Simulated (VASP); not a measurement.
# C (Fd-3m) in VASP: single point with LDA

Aim: the single point of C with LDA.

Everything below comes from runs of VASP 6.6.1. Logs are shortened: lines on timing, memory, paths and dates and some standing lists are left out, and cuts for length are marked.

### 1 The cell of the first run

Symmetry: Fd-3m, No. 227, cubic system. The conventional cell has a = 3.572 Å, b = 3.572 Å, c = 3.572 Å, α = 90.00°, β = 90.00°, γ = 90.00°. Within 2.1 Å of C (site symmetry -43m) lie 4 C at 1.55 Å.

### 2 Single point, LDA

INCAR reads:

```
SYSTEM = C
PREC = Accurate
ENCUT = 600
EDIFF = 1E-6
ISMEAR = -1
SIGMA = 0.01
LREAL = Auto
LASPH = .TRUE.
NELM = 120
ALGO = Normal
ISIF = 2
LWAVE = .FALSE.
LCHARG = .FALSE.
GGA = CA
NBANDS = 86
GGA_COMPAT = .FALSE.
```

KPOINTS reads:

```
Automatic mesh
0
Gamma
  1 1 1
  0.25 0.25 0.25
```

POSCAR reads:

```
C
1.0
   -3.5716218700      3.5716218700      3.5716218700
    3.5716218700     -3.5716218700      3.5716218700
    3.5716218700      3.5716218700     -3.5716218700
C
32
Direct
    0.0000000000      0.0000000000      0.0000000000
    0.0000000000      0.2500000000      0.7500000000
    0.0000000000      0.5000000000      0.5000000000
    0.0000000000      0.7500000000      0.2500000000
    0.2500000000      0.0000000000      0.7500000000
    0.2500000000      0.2500000000      0.5000000000
    0.2500000000      0.5000000000      0.2500000000
    0.2500000000      0.7500000000      0.0000000000
    0.5000000000      0.0000000000      0.5000000000
    0.5000000000      0.2500000000      0.2500000000
    0.5000000000      0.5000000000      0.0000000000
    0.5000000000      0.7500000000      0.7500000000
    0.7500000000      0.0000000000      0.2500000000
    0.7500000000      0.2500000000      0.0000000000
    0.7500000000      0.5000000000      0.7500000000
    0.7500000000      0.7500000000      0.5000000000
    0.0000000000      0.0000000000      0.7500000000
    0.0000000000      0.2500000000      0.5000000000
    0.0000000000      0.5000000000      0.2500000000
    0.0000000000      0.7500000000      0.0000000000
    0.2500000000      0.0000000000      0.5000000000
    0.2500000000      0.2500000000      0.2500000000
    0.2500000000      0.5000000000      0.0000000000
    0.2500000000      0.7500000000      0.7500000000
    0.5000000000      0.0000000000      0.2500000000
    0.5000000000      0.2500000000      0.0000000000
    0.5000000000      0.5000000000      0.7500000000
    0.5000000000      0.7500000000      0.5000000000
    0.7500000000      0.0000000000      0.0000000000
    0.7500000000      0.2500000000      0.7500000000
    0.7500000000      0.5000000000      0.5000000000
    0.7500000000      0.7500000000      0.2500000000
```

Potentials or basis: VASP PAW LDA potentials, release 64 (C).

On the command line:

```
$ cat potpaw_LDA.64/C/POTCAR > POTCAR
$ mpirun -np 1 vasp_std > vasp.out
```

OUTCAR:

```text
SYSTEM = C
   PREC = Accurate
   ENCUT = 600
   EDIFF = 1E-6
   ISMEAR = -1
   LREAL = Auto
   LASPH = .TRUE.
   NELM = 120
   ISIF = 2
   GGA = CA

 ion  position               nearest neighbor table
   1  0.000  0.000  0.000-  17 1.55  20 1.55  22 1.55  29 1.55
   2  0.000  0.250  0.750-  17 1.55  18 1.55  23 1.55  30 1.55
   3  0.000  0.500  0.500-  18 1.55  19 1.55  24 1.55  31 1.55
   4  0.000  0.750  0.250-  19 1.55  20 1.55  21 1.55  32 1.55
   5  0.250  0.000  0.750-  17 1.55  21 1.55  24 1.55  26 1.55
   6  0.250  0.250  0.500-  18 1.55  21 1.55  22 1.55  27 1.55
[... 24 lines left out ...]
  31  0.750  0.500  0.500-   3 1.55  10 1.55  15 1.55  16 1.55
  32  0.750  0.750  0.250-   4 1.55  11 1.55  13 1.55  16 1.55

  LATTYP: Found a body centered cubic cell.
 ALAT       =     7.1432437400

  Lattice vectors:

 A1 = (  -3.5716218700,   3.5716218700,   3.5716218700)
 A2 = (   3.5716218700,  -3.5716218700,   3.5716218700)
 A3 = (   3.5716218700,   3.5716218700,  -3.5716218700)

Analysis of symmetry for initial positions (statically):
=====================================================================
 Subroutine PRICEL returns following result:

  LATTYP: Found a face centered cubic cell.
 ALAT       =     3.5716218700

  Lattice vectors:

 A1 = (   1.7858109350,  -1.7858109350,   0.0000000000)
 A2 = (  -0.0000000000,  -1.7858109350,  -1.7858109350)
 A3 = (   1.7858109350,   0.0000000000,  -1.7858109350)

  16 primitive cells build up your supercell.

 Routine SETGRP: Setting up the symmetry group for a
 body centered cubic supercell.

 Subroutine GETGRP returns: Found 48 space group operations
 (whereof 24 operations were pure point group operations)
 out of a pool of 48 trial point group operations.

The static configuration has the point symmetry T_d .
 The point group associated with its full space group is O_h .

Analysis of symmetry for dynamics (positions and initial velocities):
=====================================================================
 Subroutine PRICEL returns following result:

  LATTYP: Found a face centered cubic cell.
 ALAT       =     3.5716218700

  Lattice vectors:

 A1 = (   1.7858109350,  -1.7858109350,   0.0000000000)
 A2 = (  -0.0000000000,  -1.7858109350,  -1.7858109350)
 A3 = (   1.7858109350,   0.0000000000,  -1.7858109350)

  16 primitive cells build up your supercell.

 Routine SETGRP: Setting up the symmetry group for a
 body centered cubic supercell.

 Subroutine GETGRP returns: Found 48 space group operations
 (whereof 24 operations were pure point group operations)
 out of a pool of 48 trial point group operations.

The dynamic configuration has the point symmetry T_d .
 The point group associated with its full space group is O_h .

 Subroutine INISYM returns: Found 48 space group operations
 (whereof 24 operations are pure point group operations),
 and found    16 'primitive' translations

----------------------------------------------------------------------------------------

                                     Primitive cell

  volume of cell :      11.3903

  direct lattice vectors                    reciprocal lattice vectors
     1.785810935 -1.785810935  0.000000000     0.279984846 -0.279984846  0.279984846
    -0.000000000 -1.785810935 -1.785810935    -0.279984846 -0.279984846 -0.279984846
     1.785810935  0.000000000 -1.785810935     0.279984846  0.279984846 -0.279984846

  length of vectors
     2.525518044  2.525518044  2.525518044     0.484947979  0.484947979  0.484947979

  position of ions in fractional coordinates (direct lattice)
     0.000000000  0.000000000  0.000000000
     0.250000000  0.250000000  0.250000000

  ion indices of the primitive-cell ions
   primitive index   ion index
                 1           1
                 2          17

----------------------------------------------------------------------------------------

 KPOINTS: Automatic mesh

Automatic generation of k-mesh.
 Grid dimensions read from file:
 generate k-points for:    1    1    1

 Generating k-lattice:

  Cartesian coordinates                     Fractional coordinates (reciprocal lattice)
     0.000000000  0.139992423  0.139992423     1.000000000  0.000000000  0.000000000
     0.139992423  0.000000000  0.139992423     0.000000000  1.000000000  0.000000000
     0.139992423  0.139992423  0.000000000     0.000000000  0.000000000  1.000000000

  Length of vectors
     0.197979183  0.197979183  0.197979183

  Shift w.r.t. Gamma in fractional coordinates (k-lattice)
     0.250000000  0.250000000  0.250000000

 Subroutine IBZKPT returns following result:
 ===========================================

 Found      1 irreducible k-points:

 Following reciprocal coordinates:
            Coordinates               Weight
  0.250000  0.250000  0.250000      2.000000
   k-points           NKPTS =      1   k-points in BZ     NKDIM =      1   number of bands    NBANDS=     86
   number of dos      NEDOS =    301   number of ions     NIONS =     32
   total plane-waves  NPLWV = 125000
   dimension x,y,z NGX =    50 NGY =   50 NGZ =   50
   dimension x,y,z NGXF=   100 NGYF=  100 NGZF=  100
   ions per type =              32
   NGX,Y,Z   is equivalent  to a cutoff of  13.44, 13.44, 13.44 a.u.
   NGXF,Y,Z  is equivalent  to a cutoff of  26.87, 26.87, 26.87 a.u.
 SYSTEM =  C
   PREC   = accura    normal or accurate (medium, high low for compatibility)
   ISTART =      0    job   : 0-new  1-cont  2-samecut
   ICHARG =      2    charge: 1-file 2-atom 10-const
   ISPIN  =      1    spin polarized calculation?
   LNONCOLLINEAR =      F non collinear calculations
   LSORBIT =      F    spin-orbit coupling
   LASPH  =      T    aspherical Exc in radial PAW
   ENCUT  =  600.0 eV  44.10 Ry    6.64 a.u.  12.36 12.36 12.36*2*pi/ulx,y,z
   NELM   =    120;   NELMIN=  2; NELMDL= -5     # of ELM steps
   EDIFF  = 0.1E-05   stopping-criterion for ELM
   LREAL  =      T    real-space projection
   EDIFFG = 0.1E-04   stopping-criterion for IOM
   NSW    =      0    number of steps for IOM
   IBRION =     -1    ionic relax: 0-MD 1-quasi-New 2-CG
   NFREE  =      0    steps in history (QN), initial steepest desc. (CG)
   ISIF   =      2    stress and relaxation
   ISYM   =      2    0-nonsym 1-usesym 2-fastsym
   POTIM  = 0.5000    time-step for ionic-motion
   TEBEG  =    0.0;   TEEND  =   0.0 temperature during run
   PSTRESS=    0.0 pullay stress
   NELECT =     128.0000    total number of electrons
   NUPDOWN=      -1.0000    fix difference up-down
   EMIN   =  10.00;   EMAX   =-10.00  energy-range for DOS
   EFERMI =   0.00;   METHOD = LEGACY
   ISMEAR =    -1;   SIGMA  =   0.01  broadening in eV -4-tet -1-fermi 0-gaus
   EFERMI_NEDOS =   21; number of points for ismear=-14 and -15
   IALGO  =     38    algorithm
   IMIX   =      4    mixing-type and parameters
     AMIX     =   0.40;   BMIX     =  1.00
     AMIX_MAG =   1.60;   BMIX_MAG =  1.00
  volume/ion in A,a.u.               =       5.70        38.43
  Fermi-wavevector in a.u.,A,eV,Ry     =   1.455211  2.749950 28.812235  2.117640
  Thomas-Fermi vector in A             =   2.572272
   LORBIT       =      0    0 simple, 1 ext, 2 COOP (PROOUT), +10 PAW based schemes
   GGA     = CA    functional components
   LHFCALC =     F    Hartree Fock is set to
   AEXX    =    0.0000 exact exchange contribution
   IVDW    =     0    specifies the selected vdW correction
   LEPSILON=     F    determine dielectric tensor
   LRPA    =     F    only Hartree local field effects (RPA)
 non-spin polarized calculation
  energy-cutoff  :      600.00
  volume of cell :      182.25
 maximum number of plane-waves:      6080
 NGX is ok and might be reduce to    50
   NGX = 25   NGY = 25   NGZ = 25

 number of electron     127.9999967 magnetization

 Free energy of the ion-electron system (eV)
  ---------------------------------------------------
  ext. energy  EPLUGINS =         0.00000000
  ---------------------------------------------------
  free energy    TOTEN  =      -322.52302709 eV

  energy without entropy =     -322.52302709  energy(sigma->0) =     -322.52302709

 E-fermi :   8.2508     XC(G=0): -13.4741

 val. band max:        7.9489654134   @ k =   0.2500   0.2500   0.2500
 cond. band min:      15.6798332252   @ k =   0.2500   0.2500   0.2500
 fundamental gap:      7.7308678117
 Fermi energy:         8.2507584363

 k-point     1 :       0.2500    0.2500    0.2500
  band No.  band energies     occupation
      1      -9.8802      2.00000
      2      -9.8802      2.00000
      3      -9.8802      2.00000
      4      -9.8802      2.00000
      5      -5.5726      2.00000
      6      -5.5726      2.00000
[... 68 lines left out ...]
     75      15.6798      0.00000
     76      15.6798      0.00000
 [bands above 76 left out]

------------------------ aborting loop because EDIFF is reached ----------------------------------------

  FORCE on cell =-STRESS in cart. coord.  units (eV):
  Direction    XX          YY          ZZ          XY          YZ          ZX
  --------------------------------------------------------------------------------------
  -------------------------------------------------------------------------------------
  Total      -16.2817190    -16.2817190    -16.2817190      0.0000000      0.0000000     -0.0000000
  in kB     -143.1378289   -143.1378289   -143.1378289      0.0000000      0.0000000     -0.0000000
  external PRESSURE =    -143.1378289 kB  Pullay stress =       0.0000000 kB

 VOLUME and BASIS-vectors are now :
 -----------------------------------------------------------------------------
  energy-cutoff  :      600.00
  volume of cell :      182.25
      direct lattice vectors                 reciprocal lattice vectors
    -3.571621870  3.571621870  3.571621870     0.000000000  0.139992423  0.139992423
     3.571621870 -3.571621870  3.571621870     0.139992423  0.000000000  0.139992423
     3.571621870  3.571621870 -3.571621870     0.139992423  0.139992423  0.000000000

 POSITION                                       TOTAL-FORCE (eV/Angst)
 -----------------------------------------------------------------------------------
      0.00000      0.00000      0.00000        -0.000000      0.000000     -0.000000
      3.57162      1.78581     -1.78581        -0.000000      0.000000      0.000000
      3.57162      0.00000      0.00000        -0.000000      0.000000      0.000000
      3.57162     -1.78581      1.78581        -0.000000      0.000000     -0.000000
      1.78581      3.57162     -1.78581        -0.000000      0.000000     -0.000000
      1.78581      1.78581      0.00000        -0.000000      0.000000      0.000000
[... 24 lines left out ...]
      0.89291      2.67872      2.67872         0.000000     -0.000000      0.000000
      0.89291      0.89291      4.46453         0.000000     -0.000000     -0.000000
 -----------------------------------------------------------------------------------
    total drift:                               -0.000000      0.000000     -0.000000

  FREE ENERGIE OF THE ION-ELECTRON SYSTEM (eV)
  ---------------------------------------------------
  free  energy   TOTEN  =      -322.5230270928 eV

  energy  without entropy=     -322.5230270928  energy(sigma->0) =     -322.52302709
```

Wall time 88 s (1 thread of Intel Xeon 8259CL, shared host); peak memory 0.26 GiB.

Results:

| Item | Value |
| --- | --- |
| Free energy | -322.5230 eV |
| Pressure | -14.3 GPa |
| Band gap on the k mesh | 7.73 eV |

Levels at points of the mesh, in eV from the valence-band top:
| k point | band 60 | band 61 | band 62 | band 63 | band 64 | band 65 | band 66 | band 67 | band 68 | band 69 |
| --- | --- | --- | --- | --- | --- | --- | --- | --- | --- | --- |
| (0.25, 0.25, 0.25) | 0.00 | 0.00 | 0.00 | 0.00 | 0.00 | 7.73 | 7.73 | 7.73 | 7.73 | 7.73 |

Caveat: the k points lie up to 1.24 Å⁻¹ apart; a shifted mesh leaves out Γ, where band edges can lie. A k mesh can miss the band edges.
